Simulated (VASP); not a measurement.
# CaMg2 (P6_3/mmc) in VASP: a series of runs

Runs on CaMg2. Level: r2SCAN. Tasks: single point.

All numbers are computed with VASP 6.6.1; they aren't measurements. Logs are shortened: lines on timing, memory, paths and dates and some standing lists are left out, and cuts for length are marked.

**1. The cell of the first run**

It takes space group P6_3/mmc (No. 194, hexagonal). The conventional cell has a = 3.491 Å, b = 3.491 Å, c = 16.910 Å, α = 90.00°, β = 90.00°, γ = 120.00°. Within 4.6 Å of Ca (site symmetry -6m2) lie 6 Ca at 3.49 Å and 6 Mg at 3.52 Å. Within 4.4 Å of Mg (site symmetry 3m) lie 9 Mg at 3.35 to 3.49 Å and 3 Ca at 3.52 Å.

**2. Single point, r2SCAN**

POSCAR

```
CaMg2
1.0
    3.4912574641      0.0000000000      0.0000000000
   -1.7456287320      3.0235171360      0.0000000000
    0.0000000000      0.0000000000     16.9097737322
Ca Mg
2 4
Direct
    0.3333333333      0.6666666667      0.7500000000
    0.6666666667      0.3333333333      0.2500000000
    0.6666666667      0.3333333333      0.5790620000
    0.6666666667      0.3333333333      0.9209380000
    0.3333333333      0.6666666667      0.0790620000
    0.3333333333      0.6666666667      0.4209380000
```

INCAR.step1

```
PREC = Accurate
ENCUT = 520
ISMEAR = -1
SIGMA = 0.1
LREAL = F
LASPH = T
NELM = 60
NBANDS = 23
GGA = PE
ALGO = Normal
EDIFF = 1E-4
LWAVE = T
LCHARG = F
```

INCAR.step2

```
PREC = Accurate
ENCUT = 520
EDIFF = 1E-7
ISMEAR = -1
SIGMA = 0.1
LREAL = F
LASPH = T
NELM = 60
ALGO = Normal
ISIF = 2
LWAVE = F
LCHARG = T
METAGGA = R2SCAN
LMIXTAU = T
LELF = T
LVHAR = T
NBANDS = 23
ISTART = 1
```

KPOINTS

```
Automatic mesh
0
Gamma
  8 8 2
```

Potentials or basis: VASP PAW PBE potentials, release 64 (Ca_sv, Mg).

Command:

```bash
$ cat potpaw_PBE.64/Ca_sv/POTCAR potpaw_PBE.64/Mg/POTCAR > POTCAR
$ cp INCAR.step1 INCAR
$ mpirun -np 1 vasp_std > vasp.out
$ cp INCAR.step2 INCAR
$ mpirun -np 1 vasp_std > vasp.out
```

OUTCAR:

```text
PREC = Accurate
   ENCUT = 520
   EDIFF = 1E-7
   ISMEAR = -1
   LREAL = F
   LASPH = T
   NELM = 60
   ISIF = 2
   METAGGA = R2SCAN
   ISTART = 1

 ion  position               nearest neighbor table
   1  0.333  0.667  0.750-
   2  0.667  0.333  0.250-
   3  0.667  0.333  0.579-   6 3.35   6 3.35   6 3.35
   4  0.667  0.333  0.921-   5 3.35   5 3.35   5 3.35
   5  0.333  0.667  0.079-   4 3.35   4 3.35   4 3.35
   6  0.333  0.667  0.421-   3 3.35   3 3.35   3 3.35

  LATTYP: Found a hexagonal cell.
 ALAT       =     3.4912574641
 C/A-ratio  =     4.8434622499

  Lattice vectors:

 A1 = (   3.4912574641,   0.0000000000,   0.0000000000)
 A2 = (  -1.7456287320,   3.0235171360,   0.0000000000)
 A3 = (   0.0000000000,   0.0000000000,  16.9097737322)

Analysis of symmetry for initial positions (statically):
=====================================================================
 Subroutine PRICEL returns:
 Original cell was already a primitive cell.

 Routine SETGRP: Setting up the symmetry group for a
 hexagonal supercell.

 Subroutine GETGRP returns: Found 24 space group operations
 (whereof 12 operations were pure point group operations)
 out of a pool of 24 trial point group operations.

The static configuration has the point symmetry D_3d.
 The point group associated with its full space group is D_6h.

Analysis of symmetry for dynamics (positions and initial velocities):
=====================================================================
 Subroutine PRICEL returns:
 Original cell was already a primitive cell.

 Routine SETGRP: Setting up the symmetry group for a
 hexagonal supercell.

 Subroutine GETGRP returns: Found 24 space group operations
 (whereof 12 operations were pure point group operations)
 out of a pool of 24 trial point group operations.

The dynamic configuration has the point symmetry D_3d.
 The point group associated with its full space group is D_6h.

 Subroutine INISYM returns: Found 24 space group operations
 (whereof 12 operations are pure point group operations),
 and found     1 'primitive' translations

----------------------------------------------------------------------------------------

                                     Primitive cell
[... 92 lines left out ...]
   ENCUT  =  520.0 eV  38.22 Ry    6.18 a.u.   6.49  6.49 31.44*2*pi/ulx,y,z
   NELM   =     60;   NELMIN=  2; NELMDL=  0     # of ELM steps
   EDIFF  = 0.1E-06   stopping-criterion for ELM
   LREAL  =      F    real-space projection
   EDIFFG = 0.1E-05   stopping-criterion for IOM
   NSW    =      0    number of steps for IOM
   IBRION =     -1    ionic relax: 0-MD 1-quasi-New 2-CG
   NFREE  =      0    steps in history (QN), initial steepest desc. (CG)
   ISIF   =      2    stress and relaxation
   ISYM   =      2    0-nonsym 1-usesym 2-fastsym
   POTIM  = 0.5000    time-step for ionic-motion
   TEBEG  =    0.0;   TEEND  =   0.0 temperature during run
   PSTRESS=    0.0 pullay stress
   NELECT =      28.0000    total number of electrons
   NUPDOWN=      -1.0000    fix difference up-down
   EMIN   =  10.00;   EMAX   =-10.00  energy-range for DOS
   EFERMI =   0.00;   METHOD = LEGACY
   ISMEAR =    -1;   SIGMA  =   0.10  broadening in eV -4-tet -1-fermi 0-gaus
   EFERMI_NEDOS =   21; number of points for ismear=-14 and -15
   IALGO  =     38    algorithm
   IMIX   =      4    mixing-type and parameters
     AMIX     =   0.40;   BMIX     =  1.00
     AMIX_MAG =   1.60;   BMIX_MAG =  1.00
  volume/ion in A,a.u.               =      29.75       200.76
  Fermi-wavevector in a.u.,A,eV,Ry     =   0.882911  1.668459 10.606169  0.779531
  Thomas-Fermi vector in A             =   2.003606
   LORBIT       =      0    0 simple, 1 ext, 2 COOP (PROOUT), +10 PAW based schemes
   METAGGA = R2SCAN    functional components
   LHFCALC =     F    Hartree Fock is set to
   AEXX    =    0.0000 exact exchange contribution
   IVDW    =     0    specifies the selected vdW correction
   LEPSILON=     F    determine dielectric tensor
   LRPA    =     F    only Hartree local field effects (RPA)
 non-spin polarized calculation
  energy-cutoff  :      520.00
  volume of cell :      178.50
 maximum number of plane-waves:      4863
 NGX is ok and might be reduce to    28
   NGX = 13   NGY = 13   NGZ = 63

 number of electron      27.9999999 magnetization

 Free energy of the ion-electron system (eV)
  ---------------------------------------------------
  ext. energy  EPLUGINS =         0.00000000
  ---------------------------------------------------
  free energy    TOTEN  =       -30.01470286 eV

  energy without entropy =      -29.87142917  energy(sigma->0) =      -29.94306602

 E-fermi :   2.1335     XC(G=0):  -8.6449

 val. band max:        2.0773635865   @ k =   0.3750   0.2500   0.0000
 cond. band min:       2.1394972154   @ k =   0.3750   0.1250   0.0000
 fundamental gap:      0.0621336288
 Fermi energy:         2.1335153358

 k-point     1 :       0.0000    0.0000    0.0000
  band No.  band energies     occupation
      1     -41.1831      2.00000
      2     -41.1831      2.00000
      3     -21.2811      2.00000
      4     -21.2811      2.00000
      5     -21.1794      2.00000
      6     -21.1794      2.00000
[... 509 lines left out ...]
     22       4.0522      0.00000
     23       4.9323      0.00000

------------------------ aborting loop because EDIFF is reached ----------------------------------------

  FORCE on cell =-STRESS in cart. coord.  units (eV):
  Direction    XX          YY          ZZ          XY          YZ          ZX
  --------------------------------------------------------------------------------------
  -------------------------------------------------------------------------------------
  Total        0.3924790      0.3924788     -2.7012652      0.0000000     -0.0000000      0.0000000
  in kB        3.5228559      3.5228547    -24.2463125      0.0000000     -0.0000000      0.0000000
  external PRESSURE =      -5.7335340 kB  Pullay stress =       0.0000000 kB

 VOLUME and BASIS-vectors are now :
 -----------------------------------------------------------------------------
  energy-cutoff  :      520.00
  volume of cell :      178.50
      direct lattice vectors                 reciprocal lattice vectors
     3.491257464  0.000000000  0.000000000     0.286429749  0.165370321  0.000000000
    -1.745628732  3.023517136  0.000000000     0.000000000  0.330740642  0.000000000
     0.000000000  0.000000000 16.909773732     0.000000000  0.000000000  0.059137397

 POSITION                                       TOTAL-FORCE (eV/Angst)
 -----------------------------------------------------------------------------------
     -0.00000      2.01568     12.68233        -0.000000     -0.000000      0.000000
      1.74563      1.00784      4.22744        -0.000000     -0.000000      0.000000
      1.74563      1.00784      9.79181        -0.000000      0.000000     -0.182581
      1.74563      1.00784     15.57285         0.000000      0.000000      0.182581
     -0.00000      2.01568      1.33692         0.000000     -0.000000     -0.182581
     -0.00000      2.01568      7.11797         0.000000      0.000000      0.182581
 -----------------------------------------------------------------------------------
    total drift:                               -0.000000      0.000000     -0.000000

  FREE ENERGIE OF THE ION-ELECTRON SYSTEM (eV)
  ---------------------------------------------------
  free  energy   TOTEN  =       -30.0147028615 eV

  energy  without entropy=      -29.8714291734  energy(sigma->0) =      -29.94306602
```

Run time: 3.8 min. Hardware: 1 thread of Intel Xeon 6975P-C (Granite Rapids), shared host; peak memory 0.37 GiB.

Results:

```
Free energy            : -30.0147 eV
Pressure               : -0.6 GPa
Largest force          : 0.183 eV/Å
Band gap on the k mesh : zero (bands 14 and 15 overlap by 1.54 eV)
```

Forces on the atoms (eV/Å):
```
Ca   0.000  0.000  0.000
Ca   0.000  0.000  0.000
Mg   0.000  0.000 -0.183
Mg   0.000  0.000  0.183
Mg   0.000  0.000 -0.183
Mg   0.000  0.000  0.183
```

Stress tensor (GPa, compression positive):
```
 0.35  0.00  0.00
 0.00  0.35  0.00
 0.00  0.00 -2.42
```

Caveat: the PAW data sets were made with another functional, which shifts forces and pressure a little.

**3. Single point, r2SCAN**

This run uses another cell than the first one, of 30.33 Å³/atom.

Edit POSCAR of step 2 so:

```diff
@@ -2,5 +2,5 @@
 1.0
-    3.4912574641      0.0000000000      0.0000000000
-   -1.7456287320      3.0235171360      0.0000000000
-    0.0000000000      0.0000000000     16.9097737322
+    3.5139286024      0.0000000000      0.0000000000
+   -1.7569643012      3.0431509143      0.0000000000
+    0.0000000000      0.0000000000     17.0195805346
 Ca Mg
```

INCAR.step1

```
  PREC = Accurate
  ENCUT = 520
  ISMEAR = -1
  SIGMA = 0.1
  LREAL = F
  LASPH = T
  NELM = 100
  NBANDS = 23
  GGA = PE
  ALGO = Normal
  EDIFF = 1E-4
  LWAVE = T
  LCHARG = F
```

INCAR.step2

```
  PREC = Accurate
  ENCUT = 520
  EDIFF = 1E-6
  ISMEAR = -1
  SIGMA = 0.1
  LREAL = F
  LASPH = T
  NELM = 100
  ALGO = Normal
  ISIF = 2
  LWAVE = F
  LCHARG = F
  METAGGA = R2SCAN
  LMIXTAU = T
  NBANDS = 23
  ISTART = 1
```

KPOINTS

```
regular mesh
0
Gamma
  8 8 2
```

Potentials or basis: VASP PAW PBE potentials, release 64 (Ca_sv, Mg).

Command:

```bash
$ cat potpaw_PBE.64/Ca_sv/POTCAR potpaw_PBE.64/Mg/POTCAR > POTCAR
$ cp INCAR.step1 INCAR
$ mpirun -np 1 vasp_std > vasp.out
$ cp INCAR.step2 INCAR
$ mpirun -np 1 vasp_std > vasp.out
```

It took 2.8 min on 1 thread of Intel Xeon 6975P-C (Granite Rapids), shared host; peak memory 0.38 GiB.

It converged, with:

| Property | Result |
| --- | --- |
| Free energy | -29.9979 eV |
| Pressure | -1.0 GPa |
| Largest force | 0.176 eV/Å |
| Band gap on the k mesh | zero (bands 14 and 15 overlap by 1.53 eV) |

Forces in eV/Å, atoms in the order of the input:
```
Ca   0.000  0.000  0.000
Ca   0.000  0.000  0.000
Mg   0.000  0.000 -0.176
Mg   0.000  0.000  0.176
Mg   0.000  0.000 -0.176
Mg   0.000  0.000  0.176
```

Stress tensor (GPa, compression positive):
```
-0.09  0.00  0.00
 0.00 -0.09  0.00
 0.00  0.00 -2.88
```

Levels at points of the mesh, in eV from the Fermi level:
| k point | band 10 | band 11 | band 12 | band 13 | band 14 | band 15 | band 16 | band 17 | band 18 | band 19 |
| --- | --- | --- | --- | --- | --- | --- | --- | --- | --- | --- |
| (0.00, 0.00, 0.00) | -5.67 | -4.82 | -3.70 | -3.18 | -0.97 | -0.93 | 0.97 | 3.10 | 3.10 | 3.10 |
| (0.50, 0.00, 0.00) | -1.63 | -1.60 | -1.51 | -0.91 | -0.52 | -0.51 | -0.07 | 0.09 | 0.76 | 1.80 |
| (0.00, 0.00, 0.50) | -5.84 | -4.39 | -4.39 | -2.24 | -2.24 | 0.31 | 0.31 | 3.10 | 3.10 | 3.10 |
| (0.50, 0.00, 0.50) | -1.73 | -1.54 | -1.54 | -0.72 | -0.72 | -0.38 | -0.38 | 0.53 | 0.53 | 1.87 |

Caveat: the PAW data sets were made with another functional, which shifts forces and pressure a little.

[end of part 1 of 2]

The gap in the log of VASP goes by the Fermi energy; the results here count the filled bands.